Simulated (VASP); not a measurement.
## MnAs: how cutoff and mesh change the moments

How far do the magnetic moments of MnAs depend on cutoff and mesh? The starting structure is a measured crystal structure from the Crystallography Open Database. The reference starts from ferromagnetic moments.

Main program and level: VASP 6.6.1; Kohn-Sham DFT with plane waves and PAW; PBEsol.

The database entry behind the starting cell differs from later determinations by our own check (0.1 to 0.3 % short, probably kX units), so it need not match the best structure at ambient conditions.

### Step 1. Starting point

The structure is hexagonal, space group P6_3/mmc (No. 194). The conventional cell has a = 3.710 Å, b = 3.710 Å, c = 5.691 Å, α = 90.00°, β = 90.00°, γ = 120.00°. Nearest to As lie 6 Mn at 2.57 Å. Mn has 6 As at 2.57 Å and 2 Mn at 2.85 Å nearest. Farther neighbours are not listed.

Structure file:

```
As Mn
1.0
     3.71000    0.00000    0.00000
    -1.85500    3.21295    0.00000
     0.00000    0.00000    5.69100
As Mn
2 2
Direct
  0.66667 0.33333 0.75000
  0.33333 0.66667 0.25000
  0.00000 0.00000 0.50000
  0.00000 0.00000 0.00000
```

### Step 2. Reference run

Input file INCAR:

```
SYSTEM = MnAs
PREC = Accurate
ENCUT = 400
EDIFF = 1E-06
NELM = 150
ISMEAR = 0
SIGMA = 0.03
LREAL = .FALSE.
ALGO = Normal
GGA = PS
ISPIN = 2
MAGMOM = 0 0 4 4
LMAXMIX = 4
LORBIT = 11
LWAVE = .FALSE.
LCHARG = .FALSE.
KPAR = 4
```

Input file POSCAR:

```
MnAs
1.0
    3.7100000000      0.0000000000      0.0000000000
   -1.8550000000      3.2129542480      0.0000000000
    0.0000000000      0.0000000000      5.6910000000
As Mn
2 2
Direct
    0.6666666667      0.3333333333      0.7500000000
    0.3333333333      0.6666666667      0.2500000000
    0.0000000000      0.0000000000      0.5000000000
    0.0000000000      0.0000000000      0.0000000000
```

Input file KPOINTS:

```
Automatic mesh
0
Gamma
6 6 4
0 0 0
```

PAW data sets: As and Mn_pv (PBE family, release 64).

Launch:

```console
mpirun -np 4 vasp_std
```

Log:

```text
[banner, memory and clock lines left out]
running    4 mpi-ranks, on    1 nodes
 distrk:  each k-point on    1 cores,    4 groups
 distr:  one band on    1 cores,    1 groups

 POSCAR found type information on POSCAR AsMn
 POSCAR found :  2 types and       4 ions
|                                                                             |
|               ----> ADVICE to this user running VASP <----                  |
|                                                                             |
|     You enforced a specific xc type in the INCAR file but a different       |
|     [... a line on the potential file left out ...]
|     I HOPE YOU KNOW WHAT YOU ARE DOING!                                     |
|                                                                             |

 LDA part: xc-table for (Slater+PW92), standard interpolation
 POSCAR, INCAR and KPOINTS ok, starting setup
 FFT: planning ... GRIDC
 FFT: planning ... GRID_SOFT
 FFT: planning ... GRID
 WAVECAR not read
 entering main loop
       N       E                     dE             d eps       ncg     rms          rms(c)
DAV:   1     0.291609955594E+03    0.29161E+03   -0.17738E+04  2448   0.125E+03
DAV:   2    -0.148369628057E+02   -0.30645E+03   -0.29381E+03  2236   0.368E+02
DAV:   3    -0.327628391084E+02   -0.17926E+02   -0.17415E+02  2514   0.946E+01
DAV:   4    -0.331786314156E+02   -0.41579E+00   -0.41340E+00  2454   0.133E+01
DAV:   5    -0.331834981316E+02   -0.48667E-02   -0.48650E-02  2428   0.174E+00    0.190E+01
DAV:   6    -0.340352254316E+02   -0.85173E+00   -0.39802E+01  2300   0.633E+01    0.223E+01
DAV:   7    -0.301487172393E+02    0.38865E+01   -0.17356E+01  2272   0.456E+01    0.600E+00
DAV:   8    -0.302548671208E+02   -0.10615E+00   -0.11743E+00  2298   0.631E+00    0.318E+00
DAV:   9    -0.302521623246E+02    0.27048E-02   -0.17267E-01  2324   0.337E+00    0.160E+00
DAV:  10    -0.302500810470E+02    0.20813E-02   -0.23934E-02  2354   0.969E-01    0.919E-01
DAV:  11    -0.302536164849E+02   -0.35354E-02   -0.87550E-03  2376   0.830E-01    0.273E-01
DAV:  12    -0.302539387001E+02   -0.32222E-03   -0.13446E-03  2494   0.278E-01    0.623E-02
DAV:  13    -0.302538987268E+02    0.39973E-04   -0.13400E-04  2380   0.827E-02    0.535E-02
DAV:  14    -0.302539132482E+02   -0.14521E-04   -0.51543E-05  2362   0.614E-02    0.102E-02
DAV:  15    -0.302539139133E+02   -0.66515E-06   -0.40271E-06  1866   0.134E-02
   1 F= -.30253914E+02 E0= -.30253494E+02  d E =-.840800E-03  mag=     6.2443
```

Elapsed: 10 s, on 4 MPI ranks of Intel Xeon 6975P-C (Granite Rapids), shared host; peak memory 0.75 GiB.

Lines that name or quote the potential files are left out of all logs, and their timing lines are given in words.

From OUTCAR (step 2):

```text
ion  position               nearest neighbor table
   1  0.667  0.333  0.750-   3 2.57   4 2.57   3 2.57   4 2.57   3 2.57   4 2.57
   2  0.333  0.667  0.250-   3 2.57   4 2.57   3 2.57   4 2.57   3 2.57   4 2.57
   3  0.000  0.000  0.500-   1 2.57   2 2.57   2 2.57   1 2.57   1 2.57   2 2.57   4 2.85   4 2.85

  LATTYP: Found a hexagonal cell.
 ALAT       =     3.7100000000
 C/A-ratio  =     1.5339622642

 Subroutine GETGRP returns: Found 24 space group operations
 (whereof 12 operations were pure point group operations)

The static configuration has the point symmetry D_3d.
 The point group associated with its full space group is D_6h.

 Found     21 irreducible k-points:

   k-points           NKPTS =     21   k-points in BZ     NKDIM =     21   number of bands    NBANDS=     26

   dimension x,y,z NGX =    24 NGY =   24 NGZ =   40
   dimension x,y,z NGXF=    48 NGYF=   48 NGZF=   80

   ENCUT  =  400.0 eV  29.40 Ry    5.42 a.u.   6.05  6.05  9.28*2*pi/ulx,y,z

   NELECT =      36.0000    total number of electrons

 k-points in reciprocal lattice and weights: Automatic mesh
   0.00000000  0.00000000  0.00000000       0.007
   0.16666667  0.00000000  0.00000000       0.042
   0.33333333 -0.00000000  0.00000000       0.042
   0.50000000  0.00000000  0.00000000       0.021
   0.16666667  0.16666667  0.00000000       0.042
   0.33333333  0.16666667  0.00000000       0.083
   0.33333333  0.33333333  0.00000000       0.014
   0.00000000  0.00000000  0.25000000       0.014
   0.16666667  0.00000000  0.25000000       0.083
[...]
0.33333333  0.16666667  0.50000000       0.083
   0.33333333  0.33333333  0.50000000       0.014

 average (electrostatic) potential at core
       1 -47.8840       2 -47.8840       3 -68.0158       4 -68.0158

 E-fermi :   6.7049

 spin component 1
 k-point     1 :       0.0000    0.0000    0.0000
  band No.  band energies     occupation
    ...
     15       3.9772      1.00000
     16       3.9772      1.00000
     17       4.8528      1.00000
     18       4.8528      1.00000
     19       6.2298      1.00000
     20       7.2380      0.00000
     21       7.2380      0.00000
     22       8.1640      0.00000
     23       9.5269      0.00000
     24       9.5269      0.00000
    ...

 k-point     2 :       0.1667    0.0000    0.0000
  band No.  band energies     occupation
    ...
     17       4.7457      1.00000
     18       4.8419      1.00000
     19       5.7535      1.00000
     20       6.1559      1.00000
     21       6.6896      0.76508
     22       7.9581      0.00000
     23       8.5213      0.00000
     24       9.5139      0.00000
     25      11.6794      0.00000
     26      13.1846      0.00000

 k-point     3 :       0.3333   -0.0000    0.0000
  band No.  band energies     occupation
    ...
     18       4.8214      1.00000
     19       4.8488      1.00000
     20       5.5387      1.00000
     21       5.7744      1.00000
     22       6.5413      1.00000
     23       8.2818      0.00000
     24       9.7096      0.00000
     25      11.3491      0.00000
     26      12.3004      0.00000

 k-point     4 :       0.5000    0.0000    0.0000
  band No.  band energies     occupation
    ...
     18       4.5794      1.00000
     19       4.6072      1.00000
     20       4.8130      1.00000
     21       5.0795      1.00000
     22       6.1093      1.00000
     23       7.7343      0.00000
     24       9.8222      0.00000
     25      11.3596      0.00000
     26      11.4709      0.00000

 k-point     5 :       0.1667    0.1667    0.0000
  band No.  band energies     occupation
    ...
     17       4.6584      1.00000
     18       4.8099      1.00000
     19       4.8709      1.00000
     20       5.6143      1.00000
     21       5.9873      1.00000
     22       8.0091      0.00000
     23       8.0976      0.00000
     24       8.5258      0.00000
     25      11.7555      0.00000
     26      13.3127      0.00000

 k-point     6 :       0.3333    0.1667    0.0000
  band No.  band energies     occupation
    ...
     17       4.6022      1.00000
     18       4.7247      1.00000
     19       4.7863      1.00000
     20       4.8267      1.00000
     21       5.4768      1.00000
     22       6.7548      0.00938
     23       7.6142      0.00000
     24       8.0802      0.00000
     25      10.4630      0.00000
     26      12.8486      0.00000

  Total       -3.3726338     -3.3726338     -4.5496554      0.0000000      0.0000000      0.0000000
  in kB      -79.6549435    -79.6549435   -107.4538665      0.0000000      0.0000000      0.0000000
  external PRESSURE =     -88.9212512 kB  Pullay stress =       0.0000000 kB

  energy-cutoff  :      400.00
  volume of cell :       67.84
      direct lattice vectors                 reciprocal lattice vectors
     3.710000000  0.000000000  0.000000000     0.269541779  0.155620019  0.000000000
    -1.855000000  3.212954248  0.000000000     0.000000000  0.311240037  0.000000000
     0.000000000  0.000000000  5.691000000     0.000000000  0.000000000  0.175716043

 POSITION                                       TOTAL-FORCE (eV/Angst)
 -----------------------------------------------------------------------------------
      1.85500      1.07098      4.26825         0.000000     -0.000000      0.000000
     -0.00000      2.14197      1.42275         0.000000      0.000000      0.000000
      0.00000      0.00000      2.84550        -0.000000      0.000000      0.000000
      0.00000      0.00000      0.00000        -0.000000      0.000000      0.000000
 -----------------------------------------------------------------------------------
    total drift:                               -0.000000      0.000000     -0.000000

  FREE ENERGIE OF THE ION-ELECTRON SYSTEM (eV)
  ---------------------------------------------------
  free  energy   TOTEN  =       -30.2539139133 eV

  energy  without entropy=      -30.2530731131  energy(sigma->0) =      -30.25349351

 total charge
# of ion       s       p       d       tot
------------------------------------------
    1        1.229   1.501   0.049   2.779
    2        1.229   1.501   0.049   2.779
    3        0.283   6.242   5.058  11.583
    4        0.283   6.242   5.058  11.583
--------------------------------------------------
tot          3.024  15.486  10.215  28.724

 magnetization (x)
# of ion       s       p       d       tot
------------------------------------------
    1        0.010  -0.138   0.008  -0.120
    2        0.010  -0.138   0.008  -0.120
    3        0.035   0.023   3.117   3.175
    4        0.035   0.023   3.117   3.175
--------------------------------------------------
tot          0.090  -0.229   6.249   6.110

[... 6 further parts left out ...]
```

The run shows no gap at this level; if that holds and bands cross the Fermi level widely, this k-mesh is coarse for it. The PAW data sets were made with PBE, which is usual practice but a small mismatch for other functionals. At this level the cell is under a tension of 8.9 GPa, so at these settings it is away from equilibrium.

Reference: the moments inside the Mn spheres have a mean size of 3.17 μB, and the cell carries 6.24 μB, with no gap.

### Step 3. Run with a 4×4×2 mesh

Against step 2 the input has a 4×4×2 mesh.

INCAR is that of step 2.

POSCAR is that of step 2.

Input file KPOINTS:

```
Automatic mesh
0
Gamma
4 4 2
0 0 0
```

Launch:

```console
mpirun -np 4 vasp_std
```

Log:

```text
[banner, memory and clock lines left out]
running    4 mpi-ranks, on    1 nodes
[...]
[... a notice as in an earlier step ...]

 LDA part: xc-table for (Slater+PW92), standard interpolation
 POSCAR, INCAR and KPOINTS ok, starting setup
[...]
entering main loop
       N       E                     dE             d eps       ncg     rms          rms(c)
DAV:   1     0.302265137255E+03    0.30227E+03   -0.17451E+04   888   0.126E+03
DAV:   2    -0.150510751738E+02   -0.31732E+03   -0.30549E+03   846   0.375E+02
DAV:   3    -0.327480107688E+02   -0.17697E+02   -0.17295E+02   982   0.966E+01
DAV:   4    -0.331040522583E+02   -0.35604E+00   -0.34807E+00   946   0.130E+01
[...]
DAV:  13    -0.302708077623E+02    0.17379E-04   -0.41437E-05   894   0.385E-02    0.312E-02
DAV:  14    -0.302708158552E+02   -0.80929E-05   -0.19480E-05   906   0.365E-02    0.563E-03
DAV:  15    -0.302708153254E+02    0.52974E-06   -0.13095E-06   550   0.786E-03
   1 F= -.30270815E+02 E0= -.30270807E+02  d E =-.172095E-04  mag=     5.8124
```

It took 6.8 s on 4 MPI ranks; peak memory 0.67 GiB.

Parts of OUTCAR (step 3):

```text
  Total       -4.6311118     -4.6311118     -5.0874152     -0.0000000      0.0000000      0.0000000
  in kB     -109.3777064   -109.3777064   -120.1546908     -0.0000000      0.0000000      0.0000000
  external PRESSURE =    -112.9700345 kB  Pullay stress =       0.0000000 kB

 POSITION                                       TOTAL-FORCE (eV/Angst)
 -----------------------------------------------------------------------------------
      1.85500      1.07098      4.26825        -0.000000      0.000000      0.000000
     -0.00000      2.14197      1.42275         0.000000      0.000000      0.000000
      0.00000      0.00000      2.84550         0.000000     -0.000000      0.000000
      0.00000      0.00000      0.00000         0.000000     -0.000000      0.000000
 -----------------------------------------------------------------------------------
    total drift:                               -0.000000      0.000000     -0.000000

  FREE ENERGIE OF THE ION-ELECTRON SYSTEM (eV)
  ---------------------------------------------------
  free  energy   TOTEN  =       -30.2708153254 eV

  energy  without entropy=      -30.2707981159  energy(sigma->0) =      -30.27080672

 magnetization (x)
# of ion       s       p       d       tot
------------------------------------------
    1        0.005  -0.145   0.005  -0.136
    2        0.005  -0.145   0.005  -0.136
    3        0.030   0.018   2.963   3.011
    4        0.030   0.018   2.963   3.011
--------------------------------------------------
tot          0.070  -0.255   5.935   5.751

[... 1 part as in an earlier step ...]

[... 2 further parts left out ...]
[key lines of the parts left out:]
E-fermi :   6.7224
```

A 4×4×2 mesh: the moments inside the Mn spheres have a mean size of 3.01 μB, and the cell carries 5.81 μB, with no gap.

### Step 4. Run with a 10×10×6 mesh

Against step 2 the input has a 10×10×6 mesh.

INCAR is that of step 3.

POSCAR is that of step 3.

Input file KPOINTS:

```
Automatic mesh
0
Gamma
10 10 6
0 0 0
```

Launch:

```console
mpirun -np 4 vasp_std
```

Log:

```text
[... set-up lines as in an earlier step ...]
 entering main loop
       N       E                     dE             d eps       ncg     rms          rms(c)
DAV:   1     0.289843509685E+03    0.28984E+03   -0.17579E+04  6544   0.124E+03
DAV:   2    -0.157326320119E+02   -0.30558E+03   -0.29402E+03  5932   0.367E+02
DAV:   3    -0.328295120195E+02   -0.17097E+02   -0.16667E+02  6778   0.934E+01
DAV:   4    -0.331872583493E+02   -0.35775E+00   -0.35630E+00  6442   0.129E+01
[...]
DAV:  13    -0.302377041349E+02    0.96155E-05   -0.57822E-05  6262   0.501E-02    0.280E-02
DAV:  14    -0.302377065764E+02   -0.24414E-05   -0.12838E-05  6358   0.272E-02    0.807E-03
DAV:  15    -0.302377057398E+02    0.83653E-06   -0.12354E-06  3354   0.807E-03
   1 F= -.30237706E+02 E0= -.30236918E+02  d E =-.157486E-02  mag=     6.1908
```

The job ended after 23 s (4 MPI ranks; peak memory 0.94 GiB).

Parts of OUTCAR (step 4):

```text
  Total       -3.5386789     -3.5386789     -4.5933434      0.0000000      0.0000000      0.0000000
  in kB      -83.5766011    -83.5766011   -108.4856921      0.0000000      0.0000000      0.0000000
  external PRESSURE =     -91.8796314 kB  Pullay stress =       0.0000000 kB

 POSITION                                       TOTAL-FORCE (eV/Angst)
 -----------------------------------------------------------------------------------
      1.85500      1.07098      4.26825        -0.000000      0.000000      0.000000
     -0.00000      2.14197      1.42275         0.000000      0.000000      0.000000
      0.00000      0.00000      2.84550         0.000000      0.000000      0.000000
      0.00000      0.00000      0.00000         0.000000      0.000000      0.000000
 -----------------------------------------------------------------------------------
    total drift:                               -0.000000      0.000000     -0.000000

  FREE ENERGIE OF THE ION-ELECTRON SYSTEM (eV)
  ---------------------------------------------------
  free  energy   TOTEN  =       -30.2377057398 eV

  energy  without entropy=      -30.2361308840  energy(sigma->0) =      -30.23691831

 magnetization (x)
# of ion       s       p       d       tot
------------------------------------------
    1        0.009  -0.140   0.008  -0.123
    2        0.009  -0.140   0.008  -0.123
    3        0.035   0.023   3.097   3.154
    4        0.035   0.023   3.097   3.154
--------------------------------------------------
tot          0.087  -0.235   6.210   6.062

[... 1 part as in an earlier step ...]

[... 2 further parts left out ...]
[key lines of the parts left out:]
E-fermi :   6.6488
```

A 10×10×6 mesh: the moments inside the Mn spheres have a mean size of 3.15 μB, and the cell carries 6.19 μB, with no gap.

### Step 5. Run with a cutoff of 430 eV

Against step 2 the input has ENCUT = 430.

INCAR: that of step 4 with these lines changed.

```diff
@@ -2,3 +2,3 @@
 PREC = Accurate
-ENCUT = 400
+ENCUT = 430
 EDIFF = 1E-06
```

POSCAR is that of step 4.

Input file KPOINTS:

```
Automatic mesh
0
Gamma
6 6 4
0 0 0
```

Launch:

```console
mpirun -np 4 vasp_std
```

Log:

```text
[... set-up lines as in an earlier step ...]
 entering main loop
       N       E                     dE             d eps       ncg     rms          rms(c)
DAV:   1     0.301626470390E+03    0.30163E+03   -0.18276E+04  2424   0.131E+03
DAV:   2    -0.148313753912E+02   -0.31646E+03   -0.30337E+03  2218   0.377E+02
DAV:   3    -0.327953553135E+02   -0.17964E+02   -0.17561E+02  2534   0.960E+01
DAV:   4    -0.331787077558E+02   -0.38335E+00   -0.38128E+00  2416   0.132E+01
[...]
DAV:  13    -0.302534706373E+02    0.38834E-04   -0.13146E-04  2378   0.816E-02    0.530E-02
DAV:  14    -0.302534847168E+02   -0.14079E-04   -0.50741E-05  2366   0.609E-02    0.102E-02
DAV:  15    -0.302534854023E+02   -0.68551E-06   -0.40114E-06  1830   0.134E-02
   1 F= -.30253485E+02 E0= -.30253062E+02  d E =-.846846E-03  mag=     6.2438
```

The job ended after 19 s (4 MPI ranks; peak memory 0.86 GiB).

Parts of OUTCAR (step 5):

```text
  Total       -3.3179197     -3.3179197     -4.4939949      0.0000000     -0.0000000      0.0000000
  in kB      -78.3627040    -78.3627040   -106.1392770      0.0000000     -0.0000000      0.0000000
  external PRESSURE =     -87.6215617 kB  Pullay stress =       0.0000000 kB

 POSITION                                       TOTAL-FORCE (eV/Angst)
 -----------------------------------------------------------------------------------
      1.85500      1.07098      4.26825         0.000000      0.000000      0.000000
     -0.00000      2.14197      1.42275        -0.000000     -0.000000      0.000000
      0.00000      0.00000      2.84550        -0.000000      0.000000      0.000000
      0.00000      0.00000      0.00000         0.000000      0.000000      0.000000
 -----------------------------------------------------------------------------------
    total drift:                               -0.000000      0.000000     -0.000000

  FREE ENERGIE OF THE ION-ELECTRON SYSTEM (eV)
  ---------------------------------------------------
  free  energy   TOTEN  =       -30.2534854023 eV

  energy  without entropy=      -30.2526385560  energy(sigma->0) =      -30.25306198

[... 2 parts as in an earlier step ...]

[... 2 further parts left out ...]
[key lines of the parts left out:]
E-fermi :   6.7043
```

A cutoff of 430 eV: the moments inside the Mn spheres have a mean size of 3.17 μB, and the cell carries 6.24 μB, with no gap.

### Step 6. All runs side by side

```tsv
run	mean size of the moment on Mn (μB)	cell (μB)	gap on the mesh (eV)	core minutes
reference	3.17	6.24	none	0.693
a 4×4×2 mesh	3.01	5.81	none	0.453
a 10×10×6 mesh	3.15	6.19	none	1.53
a cutoff of 430 eV	3.17	6.24	none	1.25
```

Core minutes are wall time times ranks of the run shown, on a shared host.

### Step 7. Outcome

| Property | Result |
| --- | --- |
| mean size of the moment on Mn, reference | 3.17 μB |
| mean size of the moment on Mn, a 4×4×2 mesh | 3.01 μB |
| mean size of the moment on Mn, a 10×10×6 mesh | 3.15 μB |
| mean size of the moment on Mn, a cutoff of 430 eV | 3.17 μB |

In words: The Mn moment is 3.17 μB in the reference and moves most with a 4×4×2 mesh, by -0.164 μB. On finer settings it changes by -0.021 μB with a 10×10×6 mesh. The functional and the magnetic order aren't tested here. Further runs on this material are not shown.

[Lines on the potential files, build, host, timing and source positions are cut from VASP's logs without a mark.]

[Logs are printed without paths, hosts, clocks, repeated set-up lines and the standing remarks that a program may print on its own settings, such as how far it seeks lower states.]

[Hosts, paths, dates, database ids (printed as entryN), source tags and the programs' standing remarks are cut or masked in the printed files.]
